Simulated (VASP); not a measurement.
## Nb with PBE: from relaxation to properties

What structure and properties does PBE give Nb, and how near are they to the measured ones? The steps: full relaxation (PBE), second relaxation, single point with fields (PBE), band structure (PBE), total and projected DOS (PBE), core-level energies (PBE) and electric field gradients (PBE). Left out of this account: 1 further run (phonons: it ended without a result to show). The start is a cell from a database of measured crystal structures.

Calculated with VASP 6.6.1; PBE; plane waves and PAW (Nb_sv).

Experimental background.

For Nb (commercial niobium raw powder with minor carbide and oxide phases), “Metal-Ceramic Beads Based on Niobium and Alumina Produced by Alginate Gelation” (2021, pmc:8509643) gives, by powder XRD, Rietveld refinement: lattice constant a (a of elemental niobium) 3.3058 Å [Commercial niobium powder with minor Nb2C and NbO; possible dissolved interstitial …].

Most raw output is cut from this account.

The database entry behind the starting cell differs from later determinations by our own check (about 0.8 % long, hydrogen-cycled sample), so it need not match the best structure at ambient conditions.

**1. Starting point**

Before any relaxation, the start is as follows. The structure is cubic, space group Im-3m (No. 229). Conventional cell: a = 3.328 Å, b = 3.328 Å, c = 3.328 Å, α = 90.00°, β = 90.00°, γ = 90.00°. Nearest to Nb lie 8 Nb at 2.88 Å.

**2. Full relaxation (PBE)**

The start need not lie at this functional's minimum. ISIF = 3 frees volume, shape and positions, and EDIFFG sets the threshold on forces and stress at which the search stops. PBE, the usual starting point, adds the gradient of the density.

INCAR reads:

```
SYSTEM = Nb
PREC = Accurate
ENCUT = 400
EDIFF = 1E-06
NELM = 100
ISMEAR = 1
SIGMA = 0.2
LREAL = .FALSE.
ALGO = Normal
GGA = PE
NBANDS = 12
LORBIT = 11
LWAVE = .FALSE.
LCHARG = .FALSE.
KPAR = 2
IBRION = 2
NSW = 60
ISIF = 3
EDIFFG = -0.01
```

POSCAR reads:

```
Nb
1.0
   -1.6639500000      1.6639500000      1.6639500000
    1.6639500000     -1.6639500000      1.6639500000
    1.6639500000      1.6639500000     -1.6639500000
Nb
1
Direct
    0.0000000000      0.0000000000      0.0000000000
```

KPOINTS reads:

```
Automatic mesh
0
Gamma
11 11 11
0 0 0
```

The projector-augmented-wave data sets are Nb_sv (PBE family, release 64).

Started as:

```bash
$ mpirun -np 2 vasp_std
```

It took 8.8 s on 2 MPI ranks of AMD EPYC 7R13 (Zen 3), shared host; peak memory 0.21 GiB.

This run has no spin polarisation. Its electron count is odd, so without a moment it is a metal by construction. The k-mesh is coarse for a metal. The run keeps the 48 symmetry operations of its start, so it cannot find a distortion of lower symmetry.

The steps of the relaxation:

```csv
step,energy less that of the first step (eV),largest force (eV/Å),pressure (GPa),volume (Å³)
1,0.0000,0.0000,-2.93,18.43
2,0.0074,0.0000,5.91,17.55
3,-0.0029,0.0000,-0.03,18.12
```

```
conventional cell, symmetrised  before  after  change
                         a (Å)   3.328  3.309  -0.6 %
                         b (Å)   3.328  3.309  -0.6 %
                         c (Å)   3.328  3.309  -0.6 %
              volume (Å³/atom)   18.43  18.12  -1.7 %
```

Final coordinates:

```cif
data_structure
_symmetry_space_group_name_H-M 'P 1'
_symmetry_Int_Tables_number 1
_cell_length_a 2.8658
_cell_length_b 2.8658
_cell_length_c 2.8658
_cell_angle_alpha 109.471
_cell_angle_beta 109.471
_cell_angle_gamma 109.471
_cell_volume 18.12
loop_
_atom_site_label
_atom_site_type_symbol
_atom_site_fract_x
_atom_site_fract_y
_atom_site_fract_z
_atom_site_occupancy
Nb1 Nb 0.00000 0.00000 0.00000 1
```

Numbers from this step:

```yaml
electrons: 13
bands: 12
irreducible_k_points: 56
symmetry_operations: 48
free_energy_toten: -10.21 eV
energy_at_zero_smearing: -10.21 eV
fermi_energy: 11.06 eV
pressure: -0.03257 GPa
metallic: yes
scf_cycles_over_all_ionic_steps: 30
```

It ends with forces that vanish by symmetry and a pressure of -0.03 GPa. The volume lies -1.7 % from that of the database's start, which holds the thermal and zero-point expansion of its experiment.

**3. Second relaxation**

A relaxation keeps the plane waves of the cell it began with, so it is repeated from the new cell, on a basis made for it.

INCAR is that of step 2.

POSCAR reads:

```
Nb
1.0
   -1.6545545069      1.6545545069      1.6545545069
    1.6545545069     -1.6545545069      1.6545545069
    1.6545545069      1.6545545069     -1.6545545069
Nb
1
Direct
    0.0000000000      0.0000000000      0.0000000000
```

KPOINTS is that of step 2.

Started as:

```bash
$ mpirun -np 2 vasp_std
```

Wall time 3.8 s (2 MPI ranks); peak memory 0.19 GiB; 6.6 s of CPU time.

Little changed from the start: no atom moved by 0.005 Å and no cell edge by 0.1 %.

This step gave:

```yaml
free_energy_toten: -10.20 eV
energy_at_zero_smearing: -10.20 eV
pressure: -0.05394 GPa
scf_cycles_over_all_ionic_steps: 12
```

It ends with forces that vanish by symmetry and a pressure of -0.05 GPa. The volume moved by under 0.01 %: the run met its threshold at the first step.

**4. Single point with fields (PBE)**

A single point on the relaxed cell gives a clean self-consistent state, with density, ELF and potential written out.

INCAR: that of step 3 with these lines changed.

```diff
@@ -13,7 +13,5 @@
 LWAVE = .FALSE.
-LCHARG = .FALSE.
-KPAR = 2
-IBRION = 2
-NSW = 60
-ISIF = 3
-EDIFFG = -0.01
+LCHARG = .TRUE.
+ISIF = 2
+LELF = .TRUE.
+LVHAR = .TRUE.
```

POSCAR is that of step 3.

KPOINTS is that of step 3.

Started as:

```bash
$ mpirun -np 2 vasp_std
```

It took 4.4 s on 2 MPI ranks; peak memory 0.17 GiB; 8 s of CPU time.

Numbers from this step:

| Property | Result |
| --- | --- |
| SCF cycles | 12 |

Valence electrons inside each PAW sphere by angular momentum. Sphere charges, by row:

```csv
atom,s (e),p (e),d (e),tot (e)
Nb1,2.22,6,2.503,10.72
```

Electrostatic potential energy in the ac plane of the conventional cell at fractional y = 0.000, with atoms of Nb within 0.2 Å of it. With pseudopotentials it is smooth inside the atoms' cores, unlike the true potential.

Values in eV, 14 rows by 14 columns, each cell a mean:
```
-72 -71 -60 -40 -17  -3   0   1   0  -5 -23 -47 -65 -71
-68 -63 -50 -31 -11  -2   1   2   0  -3 -16 -37 -56 -65
-50 -45 -32 -16  -5   0   1   2   1  -1  -7 -20 -37 -47
-25 -22 -13  -5  -1   1   2   2   2   0  -2  -7 -16 -23
 -6  -5  -3  -1   0   1   2   2   2   1   0  -1  -3  -5
  0   0   1   1   2   2   2   2   2   2   2   1   0   0
  1   1   2   2   2   2   2   1   2   2   2   2   2   1
  0   0   1   2   2   2   2   2   2   2   2   1   1   0
 -3  -2  -1   0   1   2   2   2   2   1   1   0  -2  -3
-19 -15  -8  -3  -1   1   2   2   2   0  -1  -5 -11 -17
-43 -39 -26 -12  -3   0   2   2   1  -1  -5 -16 -31 -40
-63 -58 -45 -26  -8  -1   1   2   1  -3 -13 -32 -50 -60
-72 -70 -58 -39 -15  -2   0   1   0  -5 -22 -45 -63 -71
-72 -72 -63 -43 -19  -3   0   1   0  -6 -25 -50 -68 -72
```
Columns run along a (3.3 Å; values clipped at the 3rd and 97th percentile), rows up along c (3.3 Å), edges of the conventional cell, whose origin can differ from the input's. Atoms in or near the plane, at fractional coordinates: Nb at (0.00, 0.00).

Valence density in the ac plane of the conventional cell at fractional y = 0.000, with atoms of Nb within 0.2 Å of it. It is the smooth field of the valence electrons, not physical close to the nuclei.

Values in e/Å³, 14 rows by 14 columns, each cell a mean:
```
6.7 5.8 3.6 1.7 0.6 0.3 0.2 0.2 0.2 0.3 0.8 2.2 4.4 6.1
4.9 4.2 2.6 1.2 0.5 0.3 0.2 0.2 0.2 0.3 0.6 1.5 3.2 4.4
2.4 2.0 1.3 0.6 0.3 0.2 0.2 0.2 0.2 0.3 0.4 0.8 1.5 2.2
0.9 0.8 0.5 0.4 0.3 0.2 0.2 0.2 0.2 0.2 0.3 0.4 0.6 0.8
0.4 0.3 0.3 0.3 0.2 0.2 0.2 0.2 0.2 0.2 0.2 0.3 0.3 0.3
0.2 0.2 0.2 0.2 0.2 0.2 0.2 0.2 0.2 0.2 0.2 0.2 0.2 0.2
0.2 0.2 0.2 0.2 0.2 0.2 0.2 0.2 0.2 0.2 0.2 0.2 0.2 0.2
0.2 0.2 0.2 0.2 0.2 0.2 0.2 0.2 0.2 0.2 0.2 0.2 0.2 0.2
0.3 0.3 0.3 0.2 0.2 0.2 0.2 0.2 0.2 0.2 0.2 0.2 0.3 0.3
0.7 0.6 0.4 0.3 0.3 0.2 0.2 0.2 0.2 0.2 0.3 0.3 0.5 0.6
1.9 1.6 1.0 0.5 0.3 0.2 0.2 0.2 0.2 0.3 0.4 0.6 1.2 1.7
4.0 3.4 2.1 1.0 0.4 0.3 0.2 0.2 0.2 0.3 0.5 1.3 2.6 3.6
6.3 5.5 3.4 1.6 0.6 0.3 0.2 0.2 0.2 0.3 0.8 2.0 4.2 5.8
7.4 6.3 4.0 1.9 0.7 0.3 0.2 0.2 0.2 0.4 0.9 2.4 4.9 6.7
```
Columns run along a (3.3 Å), rows up along c (3.3 Å), edges of the conventional cell, whose origin can differ from the input's. Atoms in or near the plane, at fractional coordinates: Nb at (0.00, 0.00).

ELF in the ac plane of the conventional cell at fractional y = 0.000, with atoms of Nb within 0.2 Å of it. It is the smooth field of the valence electrons, not physical close to the nuclei.

Values, 14 rows by 14 columns, each cell a mean:
```
0.71 0.71 0.68 0.53 0.28 0.19 0.29 0.36 0.26 0.18 0.34 0.59 0.70 0.71
0.70 0.70 0.64 0.47 0.26 0.23 0.35 0.42 0.32 0.21 0.29 0.53 0.68 0.70
0.61 0.58 0.49 0.33 0.24 0.31 0.43 0.48 0.41 0.27 0.24 0.37 0.53 0.59
0.36 0.34 0.28 0.25 0.29 0.39 0.46 0.49 0.45 0.36 0.27 0.24 0.29 0.34
0.18 0.20 0.23 0.30 0.37 0.43 0.45 0.45 0.45 0.42 0.36 0.27 0.21 0.18
0.24 0.27 0.35 0.42 0.45 0.44 0.40 0.39 0.41 0.45 0.45 0.41 0.32 0.26
0.34 0.37 0.44 0.49 0.48 0.43 0.38 0.35 0.39 0.45 0.49 0.48 0.42 0.36
0.27 0.31 0.38 0.45 0.46 0.44 0.39 0.38 0.40 0.45 0.46 0.43 0.35 0.29
0.17 0.19 0.26 0.34 0.41 0.44 0.44 0.43 0.44 0.43 0.39 0.31 0.23 0.19
0.28 0.26 0.24 0.24 0.31 0.41 0.46 0.48 0.45 0.37 0.29 0.24 0.26 0.28
0.55 0.52 0.42 0.29 0.24 0.34 0.45 0.49 0.42 0.30 0.25 0.33 0.47 0.53
0.68 0.68 0.61 0.42 0.24 0.26 0.38 0.44 0.35 0.23 0.28 0.49 0.64 0.68
0.71 0.71 0.68 0.52 0.26 0.19 0.31 0.37 0.27 0.20 0.34 0.58 0.70 0.71
0.72 0.71 0.68 0.55 0.28 0.17 0.27 0.34 0.24 0.18 0.36 0.61 0.70 0.71
```
Columns run along a (3.3 Å), rows up along c (3.3 Å), edges of the conventional cell, whose origin can differ from the input's. Atoms in or near the plane, at fractional coordinates: Nb at (0.00, 0.00).

In this run the pressure is -0.05 GPa, small enough to go on.

**5. Band structure (PBE)**

The mesh alone shows little of the dispersion and can miss band extrema, so KPOINTS_OPT adds a path through the symmetry points after the self-consistent cycle.

INCAR reads:

```
SYSTEM = Nb
PREC = Accurate
ENCUT = 400
EDIFF = 1E-06
NELM = 100
ISMEAR = 1
SIGMA = 0.2
LREAL = .FALSE.
ALGO = Normal
GGA = PE
NBANDS = 17
LORBIT = 11
LWAVE = .FALSE.
LCHARG = .FALSE.
KPAR = 2
```

POSCAR is that of step 4.

KPOINTS is that of step 4.

KPOINTS_OPT reads:

```
Line mode
16
Line-mode
Reciprocal
  0.00000000   0.00000000   0.00000000 GAMMA
  0.50000000  -0.50000000   0.50000000 H

  0.50000000  -0.50000000   0.50000000 H
  0.00000000   0.00000000   0.50000000 N

  0.00000000   0.00000000   0.50000000 N
  0.00000000   0.00000000   0.00000000 GAMMA

  0.00000000   0.00000000   0.00000000 GAMMA
  0.25000000   0.25000000   0.25000000 P

  0.25000000   0.25000000   0.25000000 P
  0.50000000  -0.50000000   0.50000000 H

  0.25000000   0.25000000   0.25000000 P
  0.00000000   0.00000000   0.50000000 N
```

Started as:

```bash
$ mpirun -np 2 vasp_std
```

Run time: 9 s. Hardware: 2 MPI ranks; peak memory 0.22 GiB.

Spin-orbit coupling is off here; it would split degenerate levels.

Numbers from this step:

| Item | Value |
| --- | --- |
| bands | 17 |
| pressure | -0.05506 GPa |

Electronic bands along the path, in eV, zero at the Fermi level; # counts the bands kept:

```
          point     #1     #2     #3    #4    #5     #6
              Γ  -5.87   0.41   0.41  0.41  3.30   3.30
0.47 of the way  -2.68  -0.69   0.84  0.84  2.29   4.65
              H  -3.65  -3.65   5.60  5.60  5.60   9.07
0.47 of the way  -2.72  -1.97   1.18  1.92  5.93   8.19
              N  -3.65  -1.60   2.30  3.32  4.00   6.36
0.53 of the way  -4.10  -0.62  -0.05  2.43  2.74   3.41
              Γ  -5.87   0.41   0.41  0.41  3.30   3.30
0.47 of the way  -3.24  -0.95  -0.95  3.27  3.27   4.13
              P  -1.05  -1.05  -1.05  4.13  4.13   9.41
0.53 of the way  -1.74  -1.74  -0.89  3.89  3.89  10.50
              H  -3.65  -3.65   5.60  5.60  5.60   9.07
      jump to P  -1.05  -1.05  -1.05  4.13  4.13   9.41
0.53 of the way  -2.63  -1.63   0.80  3.65  4.06   8.40
              N  -3.65  -1.60   2.30  3.32  4.00   6.36
```

There is no gap at this level.

**6. Total and projected DOS (PBE)**

A density of states needs more k-points than a total energy; ISMEAR = -5 takes tetrahedra, and LORBIT projects the states on the PAW spheres. The mesh is finer than in the run before.

INCAR: that of step 5 with these lines changed.

```diff
@@ -5,3 +5,3 @@
 NELM = 100
-ISMEAR = 1
+ISMEAR = -5
 SIGMA = 0.2
@@ -15 +15,2 @@
 KPAR = 2
+NEDOS = 2001
```

POSCAR is that of step 5.

KPOINTS reads:

```
Automatic mesh
0
Gamma
17 17 17
0 0 0
```

Started as:

```bash
$ mpirun -np 2 vasp_std
```

The job ended after 15 s (2 MPI ranks; peak memory 0.26 GiB).

With tetrahedra the forces and stress of a metal are not exact derivatives of the energy.

This step gave:

* irreducible k-points: 165
* free energy (TOTEN): -10.21 eV
* Fermi energy: 11.09 eV
* pressure: -0.8248 GPa
* DOS at the Fermi level: 1.625 states/eV/cell

The density of states has structure finer than the step of the table below, so its rows give means over 0.5 eV, whole bins alone (the curve runs from -12.0 to 7.92 eV). Peaks (eV: height): total -2.67: 1.52, -1.31: 2.60, -0.24: 2.42, 4.04: 3.77; Nb d -2.47: 0.685, -1.31: 1.59, -0.14: 1.34, 4.04: 3.26; Nb p -2.38: 0.0478, -1.31: 0.0784, -0.24: 0.135; Nb s -3.44: 0.117, -0.24: 0.0331, 4.13: 0.028.

States under -12.0 eV and over 7.9 eV are left out. Table of density of states by energy, zero at the Fermi level; means over each step; values in states/eV/cell:

```csv
energy (eV),total,Nb d,Nb p,Nb s
-6.5,0,0,0,0
-6.0,0.00343,0,2.0e-5,0.00106
-5.5,0.0420,7.7e-5,6.0e-4,0.0127
-5.0,0.0766,8.8e-4,0.00197,0.0223
-4.5,0.114,0.00341,0.00414,0.0312
-4.0,0.175,0.0123,0.00765,0.0429
-3.5,0.715,0.235,0.0171,0.0923
-3.0,1.16,0.466,0.0302,0.103
-2.5,1.46,0.664,0.0441,0.0843
-2.0,0.695,0.352,0.0238,0.0221
-1.5,1.71,1.05,0.0490,0.00542
-1.0,1.41,0.874,0.0392,0.00815
-0.5,1.36,0.764,0.0699,0.0179
0.0,1.75,0.998,0.0932,0.0220
0.5,0.639,0.326,0.0480,0.00951
1.0,0.453,0.244,0.0328,0.00496
1.5,0.537,0.343,0.0244,0.00342
2.0,0.896,0.644,0.0185,0.00887
2.5,1.13,0.866,0.0147,0.00783
3.0,1.37,1.09,0.0152,0.00832
3.5,1.40,1.16,0.00948,0.00624
4.0,2.16,1.84,0.0202,0.0189
4.5,0.993,0.780,0.0265,0.0207
5.0,0.700,0.537,0.0240,0.0168
5.5,0.558,0.427,0.0215,0.0133
6.0,0.347,0.243,0.0197,0.0117
6.5,0.371,0.249,0.0262,0.0113
7.0,0.331,0.199,0.0311,0.0107
7.5,0.312,0.173,0.0345,0.00986
```

The finer mesh and the other smearing move the Fermi level by +0.04 eV from the 11×11×11 run, a small shift, which tests the Fermi level alone. Of the states within 0.3 eV of the Fermi level, the largest shares in the PAW spheres are Nb d 57 % and Nb p 5 %. The rest lies in smaller channels or between the spheres.

**7. Core-level energies (PBE)**

ICORELEVEL = 1 prints the core eigenvalues in the potential of the ground state.

INCAR reads:

```
SYSTEM = Nb
PREC = Accurate
ENCUT = 400
EDIFF = 1E-06
NELM = 100
ISMEAR = 1
SIGMA = 0.2
LREAL = .FALSE.
ALGO = Normal
GGA = PE
NBANDS = 12
LORBIT = 11
LWAVE = .FALSE.
LCHARG = .FALSE.
KPAR = 2
ICORELEVEL = 1
```

POSCAR is that of step 6.

KPOINTS reads:

```
Automatic mesh
0
Gamma
11 11 11
0 0 0
```

Started as:

```bash
$ mpirun -np 2 vasp_std
```

Elapsed: 3.8 s, on 2 MPI ranks; peak memory 0.2 GiB; 6.8 s of CPU time.

These are scalar-relativistic Kohn-Sham levels of the ground state, with no core hole, so they are not binding energies.

This step gave:

| Item | Value |
| --- | --- |
| bands | 12 |
| irreducible k-points | 56 |
| free energy (TOTEN) | -10.20 eV |
| Fermi energy | 11.06 eV |
| pressure | -0.05394 GPa |

Kohn-Sham core levels. Core levels, by row:

| atom | shell | level below the Fermi level (eV) |
| --- | --- | --- |
| Nb1 | 1s | 18801 |
| Nb1 | 2s | 2626 |
| Nb1 | 2p | 2344 |
| Nb1 | 3s | 434.7 |
| Nb1 | 3p | 342.6 |
| Nb1 | 3d | 192.1 |

**8. Electric field gradients (PBE)**

Field gradients probe how far the charge around each nucleus departs from cubic symmetry; LASPH keeps the non-spherical terms inside the spheres.

INCAR: that of step 7 with these lines changed.

```diff
@@ -3,3 +3,3 @@
 ENCUT = 400
-EDIFF = 1E-06
+EDIFF = 1E-07
 NELM = 100
@@ -15,2 +15,3 @@
 KPAR = 2
-ICORELEVEL = 1
+LEFG = .TRUE.
+LASPH = .TRUE.
```

POSCAR is that of step 7.

KPOINTS is that of step 7.

Started as:

```bash
$ mpirun -np 2 vasp_std
```

It took 4.6 s on 2 MPI ranks; peak memory 0.19 GiB; 8 s of CPU time.

This step gave:

| Property | Result |
| --- | --- |
| free energy (TOTEN) | -10.21 eV |
| pressure | -0.05632 GPa |

Electric field gradients, by row:

```
atom  Vxx (V/Å²)  Vyy (V/Å²)  Vzz (V/Å²)  asymmetry
 Nb1           0           0       0.001          -
```

All gradients vanish within the noise.

The run ends at a pressure of -0.06 GPa.

**9. Outcome**

```
relaxed volume                            : 18.12 Å³/atom
relaxed conventional cell a, b, c         : 3.309, 3.309, 3.309 Å
space group after relaxing, within 0.02 Å : Im-3m (No. 229)
band gap                                  : none, a metal
DOS at the Fermi level                    : 1.62 states/eV/cell
shallowest level of the frozen cores      : Nb1 3d, 192.1 eV deep
largest field gradient Vzz                : zero within the noise on all sites
```

**Reading.** With PBE, Nb relaxes to 18.12 Å³/atom in space group Im-3m (held by the symmetry of the run) and comes out as a metal. Against the listed cell the volume lies -1.7 %. Band structure (PBE): Of the bands kept, 2 cross the Fermi level on this path. Spin-orbit coupling is left out; it would split some degenerate bands. The k-sampling is coarse for a metal, so the Fermi level, pressures and the shape of the cell carry errors. No search among competing phases was made. All values are for a static lattice at zero temperature.

Calculation against experiment:

| quantity | measured | PBE |
| --- | --- | --- |
| lattice constant a (Å) | 3.3058 | 3.309 (+0.1 %) |

Measured values from pmc:8509643 (2021).

How well it matches: The lattice constant a is off by +0.1 %: good agreement. The grades are ours: good and fair within 0.7 and 1.5 % for the lattice constant a. Zero-point motion and thermal expansion are not in the computed lattice constants.

[Lines on the potential files, build, host, timing and source positions are cut from VASP's logs without a mark.]

[Logs are printed without paths, hosts, clocks, repeated set-up lines and the standing remarks that a program may print on its own settings, such as how far it seeks lower states.]

[Hosts, paths, dates, database ids (printed as entryN), source tags and the programs' standing remarks are cut or masked in the printed files.]

[A measured line is paired with the nearest computed mode of its activity, which favours agreement.]

[In band tables of VASP the shares of atoms and orbitals are scaled to a sum of 1 inside the atoms' spheres.]
